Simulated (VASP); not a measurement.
Here is a VASP 6.6.1 calculation.

File INCAR:

```
SYSTEM = Mg2Ge
PREC = Accurate
ENCUT = 600
EDIFF = 1E-6
ISMEAR = 0
SIGMA = 0.01
LREAL = .FALSE.
LASPH = .TRUE.
NELM = 120
ALGO = Normal
ISIF = 2
LWAVE = .FALSE.
LCHARG = .FALSE.
GGA = PE
NBANDS = 16
GGA_COMPAT = .FALSE.
```

The input KPOINTS:

```
regular mesh
0
G
  8 8 8
  0 0 0
```

POSCAR

```
Mg2Ge
1.0
   -0.0321095923      3.1949044290      3.1949044290
    3.1949044290     -0.0321095923      3.1949044290
    3.1949044290      3.1949044290     -0.0321095923
Mg Ge
2 1
Direct
    0.2504273803      0.2504273803      0.2504273803
    0.7495726197      0.7495726197      0.7495726197
    0.0000000000      0.0000000000      0.0000000000
```

Potentials or basis: VASP PAW PBE potentials, release 64 (Mg, Ge_d).

Run with:

```bash
$ cat potpaw_PBE.64/Mg/POTCAR potpaw_PBE.64/Ge_d/POTCAR > POTCAR
$ mpirun -np 1 vasp_std > vasp.out
```

Question: Estimate the band gap on the k mesh.

Answer: 0.10 eV, indirect (least direct gap 0.88 eV).

Question: Predict the pressure.

Answer: -0.2 GPa.

Stress tensor (GPa, compression positive):
```
-0.15  0.42  0.42
 0.42 -0.15  0.42
 0.42  0.42 -0.15
```

Caveat: the cell differs from its parent crystal (strain trig of -0.005, then relaxed in part). A k mesh can miss the band edges.

The PBE single point behind this (3 atoms in its input) took 53 s (wall time) on one MPI rank of Intel Xeon Platinum 8488C (Sapphire Rapids). The host was shared with other jobs, which can slow a run.
